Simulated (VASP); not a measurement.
# A VASP study of BiPO4 (r2SCAN): structure first, properties next, part 2 of 5

What structure does BiPO4 take at this level, and what are its properties? The start is a computed cell from the Materials Project.

VASP 6.6.1; r2SCAN; plane waves and PAW (Bi_d, P, O).

So far, gap on the k-mesh (eV): step 2 (relaxing cell and atoms (r2SCAN)) 4.58.

### Step 3. Density, ELF and potential (r2SCAN)

A single point on the relaxed cell gives a clean self-consistent state, with density, ELF and potential written out.

Contents of INCAR:

```
SYSTEM = BiPO4
PREC = Accurate
ENCUT = 520
EDIFF = 1E-06
NELM = 100
ISMEAR = 0
SIGMA = 0.05
LREAL = .FALSE.
ALGO = Normal
METAGGA = R2SCAN
LASPH = .TRUE.
NBANDS = 56
LORBIT = 11
LWAVE = .FALSE.
LCHARG = .TRUE.
ISIF = 2
LELF = .TRUE.
LVHAR = .TRUE.
```

Contents of POSCAR:

```
BiPO4
1.0
    4.7344267995      0.0000000000      0.0079846223
    0.0000000000      7.1869215062      0.0000000000
   -0.4378036608      0.0000000000      4.7140852845
Bi P O
2 2 8
Direct
    0.8667411071      0.2500000000      0.8647137891
    0.1332588929      0.7500000000      0.1352862109
    0.3446782425      0.2500000000      0.3410283785
    0.6553217575      0.7500000000      0.6589716215
    0.1916799122      0.4175712497      0.1885863219
    0.6875040326      0.7500000000      0.3402228069
    0.8083200878      0.9175712497      0.8114136781
    0.8083200878      0.5824287503      0.8114136781
    0.1916799122      0.0824287503      0.1885863219
    0.3124959674      0.2500000000      0.6597771931
    0.6632187432      0.2500000000      0.3068349532
    0.3367812568      0.7500000000      0.6931650468
```

Contents of KPOINTS:

```
Automatic mesh
0
Gamma
5 3 5
0 0 0
```

PAW data sets: Bi_d, P and O (PBE family, release 64).

Command:

```console
> mpirun -np 8 vasp_std
```

What it wrote:

```text
[banner, memory and clock lines left out]
running    8 mpi-ranks, on    1 nodes
 distrk:  each k-point on    8 cores,    1 groups
 distr:  one band on    1 cores,    8 groups

 POSCAR found type information on POSCAR BiP O
 POSCAR found :  3 types and      12 ions
 [... a notice as in an earlier step ...]

 [... a notice as in an earlier step ...]

 LDA part: xc-table for (None), standard interpolation
 POSCAR, INCAR and KPOINTS ok, starting setup
 FFT: planning ... GRIDC
 FFT: planning ... GRID_SOFT
 FFT: planning ... GRID
 WAVECAR not read
 entering main loop
       N       E                     dE             d eps       ncg     rms          rms(c)
DAV:   1     0.947498061716E+03    0.94750E+03   -0.45411E+04  2912   0.179E+03
DAV:   2    -0.774480817696E+02   -0.10249E+04   -0.97284E+03  3176   0.501E+02
DAV:   3    -0.237646263750E+03   -0.16020E+03   -0.15684E+03  3216   0.207E+02
DAV:   4    -0.246472032941E+03   -0.88258E+01   -0.87317E+01  3568   0.512E+01
DAV:   5    -0.246834974613E+03   -0.36294E+00   -0.36247E+00  4040   0.106E+01    0.343E+01
DAV:   6    -0.207261925943E+03    0.39573E+02   -0.26705E+01  4272   0.432E+01    0.181E+01
DAV:   7    -0.207933219045E+03   -0.67129E+00   -0.75631E+00  4096   0.155E+01    0.524E+00
DAV:   8    -0.208031078522E+03   -0.97859E-01   -0.11316E+00  3592   0.713E+00    0.257E+00
DAV:   9    -0.208060455038E+03   -0.29377E-01   -0.18752E-01  3800   0.288E+00    0.568E-01
DAV:  10    -0.208063738275E+03   -0.32832E-02   -0.22068E-02  3464   0.761E-01    0.396E-01
DAV:  11    -0.208064307434E+03   -0.56916E-03   -0.64581E-03  4240   0.572E-01    0.124E-01
DAV:  12    -0.208064229004E+03    0.78430E-04   -0.14734E-03  4160   0.281E-01    0.120E-01
DAV:  13    -0.208064264376E+03   -0.35372E-04   -0.20696E-04  3808   0.964E-02    0.174E-02
DAV:  14    -0.208064265143E+03   -0.76689E-06   -0.20673E-05  3792   0.249E-02    0.164E-02
DAV:  15    -0.208064265881E+03   -0.73829E-06   -0.50298E-06  2936   0.132E-02
   1 F= -.20806427E+03 E0= -.20806427E+03  d E =-.243475E-15
```

Elapsed: 46 s, on 8 MPI ranks of Intel Xeon 6975P-C (Granite Rapids), shared host; peak memory 1.4 GiB; 6 min of CPU time.

From OUTCAR (step 3):

```text
  LATTYP: Found a simple monoclinic cell.
 ALAT       =     4.7343713537
 B/A-ratio  =     1.5180307942
 C/A-ratio  =     1.0000131335
 COS(beta)  =    -0.0907940466

 Found     26 irreducible k-points:

   ENCUT  =  520.0 eV  38.22 Ry    6.18 a.u.   8.80 13.36  8.80*2*pi/ulx,y,z

   NELECT =      88.0000    total number of electrons

 E-fermi :   3.6902

 k-point     1 :       0.0000    0.0000    0.0000
  band No.  band energies     occupation
    ...
     40       1.9931      2.00000
     41       2.0866      2.00000
     42       2.3018      2.00000
     43       2.3761      2.00000
     44       2.5299      2.00000
     45       8.8812      0.00000
     46       9.7433      0.00000
     47       9.9363      0.00000
     48      10.0056      0.00000
     49      10.3541      0.00000
    ...

 k-point     2 :       0.2000    0.0000    0.0000
  band No.  band energies     occupation
    ...
     40       1.8670      2.00000
     41       2.2851      2.00000
     42       2.3891      2.00000
     43       2.4008      2.00000
     44       2.6491      2.00000
     45       8.7021      0.00000
     46       9.3476      0.00000
     47       9.8610      0.00000
     48       9.8765      0.00000
     49      10.0507      0.00000
    ...

  Total        0.0235521     -0.0836497      0.0127150      0.0000000      0.0000000      0.0088707
  in kB        0.2352147     -0.8354095      0.1269847      0.0000000      0.0000000      0.0885919
  external PRESSURE =      -0.1577367 kB  Pullay stress =       0.0000000 kB

  energy-cutoff  :      520.00
  volume of cell :      160.43
      direct lattice vectors                 reciprocal lattice vectors
     4.734426799  0.000000000  0.007984622     0.211185734  0.000000000  0.019613113
     0.000000000  7.186921506  0.000000000     0.000000000  0.139141634  0.000000000
    -0.437803661  0.000000000  4.714085285    -0.000357702  0.000000000  0.212097011

 POSITION                                       TOTAL-FORCE (eV/Angst)
 -----------------------------------------------------------------------------------
      3.72495      1.79673      4.08326        -0.006612     -0.000000     -0.006581
      0.57168      5.39019      0.63881         0.006612      0.000000      0.006581
      1.48255      1.79673      1.61039        -0.000658      0.000000      0.001679
      2.81407      5.39019      3.11168         0.000658     -0.000000     -0.001679
      0.82493      3.00105      0.89054        -0.005113     -0.000805     -0.001779
      3.10599      5.39019      1.60933        -0.001770      0.000000     -0.003174
      3.47169      6.59451      3.83153         0.005113     -0.000805      0.001779
      3.47169      4.18587      3.83153         0.005113      0.000805      0.001779
      0.82493      0.59241      0.89054        -0.005113      0.000805     -0.001779
      1.19064      1.79673      3.11274         0.001770      0.000000      0.003174
      3.00563      1.79673      1.45174         0.001621      0.000000     -0.006226
      1.29100      5.39019      3.27033        -0.001621      0.000000      0.006226
 -----------------------------------------------------------------------------------
    total drift:                               -0.000000     -0.000000     -0.000000

  FREE ENERGIE OF THE ION-ELECTRON SYSTEM (eV)
  ---------------------------------------------------
  free  energy   TOTEN  =      -208.0642658813 eV

  energy  without entropy=     -208.0642658813  energy(sigma->0) =     -208.06426588

 total charge
# of ion       s       p       d       tot
------------------------------------------
    1        1.677   0.638  10.008  12.324
    2        1.677   0.638  10.008  12.324
    3        0.905   1.517   0.000   2.422
    4        0.905   1.517   0.000   2.422
    5        1.573   3.610   0.000   5.184
    6        1.577   3.594   0.000   5.171
    7        1.573   3.610   0.000   5.184
    8        1.573   3.610   0.000   5.184
    9        1.573   3.610   0.000   5.184
   10        1.577   3.594   0.000   5.171
   11        1.577   3.595   0.000   5.171
   12        1.577   3.595   0.000   5.171
--------------------------------------------------
tot         17.764  33.129  20.016  70.909

[... 4 parts as in an earlier step ...]

[... 7 further parts left out ...]
```

This step gave:

| Property | Result |
| --- | --- |
| SCF cycles | 15 |
| free energy (TOTEN) | -208.0643 eV |
| Fermi energy | 3.690 eV |
| pressure | -0.01577 GPa |
| least direct gap on the k-mesh | 4.916 eV |

Valence electrons inside each PAW sphere by angular momentum. Sphere charges, by row:

```csv
atom,s (e),p (e),d (e),tot (e)
Bi1,1.677,0.638,10.01,12.32
Bi2,1.677,0.638,10.01,12.32
P3,0.905,1.517,0,2.422
P4,0.905,1.517,0,2.422
O5,1.573,3.61,0,5.184
O6,1.577,3.594,0,5.171
O7,1.573,3.61,0,5.184
O8,1.573,3.61,0,5.184
O9,1.573,3.61,0,5.184
O10,1.577,3.594,0,5.171
O11,1.577,3.595,0,5.171
O12,1.577,3.595,0,5.171
```

ELF in the ac plane at fractional y = 0.250, with atoms of Bi and P and O within 0.2 Å of it. It is the smooth field of the valence electrons, not physical close to the nuclei.

Values, 13 rows by 14 columns, each cell a mean:
```
0.46 0.32 0.09 0.04 0.05 0.07 0.05 0.04 0.17 0.44 0.53 0.34 0.30 0.29
0.44 0.34 0.14 0.31 0.51 0.56 0.43 0.13 0.21 0.52 0.48 0.41 0.71 0.31
0.49 0.28 0.39 0.74 0.81 0.83 0.77 0.33 0.19 0.49 0.53 0.37 0.38 0.37
0.38 0.29 0.68 0.80 0.64 0.74 0.83 0.48 0.15 0.33 0.56 0.54 0.52 0.54
0.18 0.38 0.75 0.72 0.43 0.61 0.76 0.41 0.10 0.13 0.29 0.42 0.45 0.37
0.09 0.35 0.66 0.77 0.74 0.77 0.65 0.22 0.11 0.17 0.18 0.14 0.13 0.10
0.04 0.19 0.46 0.71 0.81 0.73 0.43 0.31 0.48 0.66 0.70 0.52 0.22 0.04
0.03 0.12 0.26 0.35 0.36 0.28 0.40 0.71 0.75 0.75 0.83 0.81 0.49 0.07
0.04 0.13 0.24 0.23 0.14 0.17 0.61 0.84 0.64 0.44 0.72 0.81 0.51 0.07
0.05 0.12 0.23 0.29 0.22 0.23 0.59 0.80 0.70 0.61 0.78 0.75 0.35 0.04
0.06 0.09 0.16 0.24 0.26 0.25 0.40 0.63 0.74 0.79 0.74 0.45 0.15 0.07
0.15 0.09 0.09 0.13 0.16 0.15 0.16 0.32 0.46 0.45 0.31 0.25 0.29 0.28
0.40 0.17 0.07 0.06 0.05 0.04 0.03 0.07 0.12 0.21 0.40 0.48 0.45 0.46
```
Columns run along a (4.7 Å), rows up along c (4.7 Å). Atoms in or near the plane, at fractional coordinates: Bi at (0.87, 0.86), P at (0.34, 0.34), O at (0.31, 0.66), O at (0.66, 0.31).

Valence density in the ac plane at fractional y = 0.250, with atoms of Bi and P and O within 0.2 Å of it. It is the smooth field of the valence electrons, not physical close to the nuclei.

Values in units of 1e0 e/Å³, 13 rows by 14 columns, each cell a mean:
```
 1.9  0.5  0.2  0.1  0.1  0.1  0.1  0.1  0.2  0.5  1.9  5.1  7.0  5.3
 2.3  0.6  0.2  0.2  0.3  0.3  0.2  0.1  0.2  0.7  3.0  7.6  9.9  7.0
 1.5  0.5  0.5  1.1  2.0  1.7  0.8  0.3  0.2  0.6  2.3  5.4  6.6  4.5
 0.6  0.4  0.9  3.3  6.1  4.9  1.7  0.4  0.2  0.4  1.0  2.0  2.3  1.5
 0.2  0.3  1.1  4.1  6.9  5.2  1.8  0.4  0.2  0.2  0.3  0.5  0.5  0.3
 0.1  0.2  0.7  2.2  3.5  2.6  1.0  0.3  0.2  0.2  0.2  0.2  0.1  0.1
 0.1  0.1  0.4  1.0  1.5  1.2  0.7  0.5  0.6  0.7  0.7  0.3  0.1  0.1
 0.1  0.1  0.3  0.5  0.4  0.2  0.6  1.2  2.3  3.6  2.8  0.9  0.2  0.1
 0.1  0.2  0.4  0.4  0.0 -0.1  0.8  2.1  4.5  7.1  5.4  1.5  0.3  0.1
 0.1  0.2  0.4  0.6  0.4  0.3  0.8  1.7  3.8  5.7  3.8  1.1  0.3  0.1
 0.1  0.2  0.4  0.5  0.5  0.4  0.4  0.7  1.3  1.8  1.2  0.5  0.2  0.1
 0.3  0.2  0.2  0.3  0.2  0.2  0.2  0.2  0.3  0.4  0.4  0.4  0.5  0.4
 0.7  0.3  0.2  0.1  0.1  0.1  0.1  0.1  0.1  0.3  0.7  1.5  2.2  1.8
```
Columns run along a (4.7 Å), rows up along c (4.7 Å). Atoms in or near the plane, at fractional coordinates: Bi at (0.87, 0.86), P at (0.34, 0.34), O at (0.31, 0.66), O at (0.66, 0.31).

Electrostatic potential energy in the ac plane at fractional y = 0.250, with atoms of Bi and P and O within 0.2 Å of it. With pseudopotentials it is smooth inside the atoms' cores, unlike the true potential.

Ten even steps from '0' (-94 eV) to '9' (5 eV), each cell a mean:
```
47999999984100
37999999972000
58997899973001
89964589986445
99954489999888
99975689999999
99985568999999
99841037756999
99830026444899
99852257545999
99987789888999
99999999999888
78999999997534
```
Columns run along a (4.7 Å; values clipped at the 3rd and 97th percentile), rows up along c (4.7 Å). Atoms in or near the plane, at fractional coordinates: Bi at (0.87, 0.86), P at (0.34, 0.34), O at (0.31, 0.66), O at (0.66, 0.31).

In this run the pressure is -0.02 GPa, small enough to go on.

(Part 2 of 5 ends here.)

[Lines on the potential files, build, host, timing and source positions are cut from VASP's logs without a mark.]

[Logs are printed without paths, hosts, clocks, repeated set-up lines and the standing remarks that a program may print on its own settings, such as how far it seeks lower states.]

[Hosts, paths, dates, database ids (printed as entryN), source tags and the programs' standing remarks are cut or masked in the printed files.]

[A measured line is paired with the nearest computed mode of its activity, which favours agreement.]

[In band tables of VASP the shares of atoms and orbitals are scaled to a sum of 1 inside the atoms' spheres.]
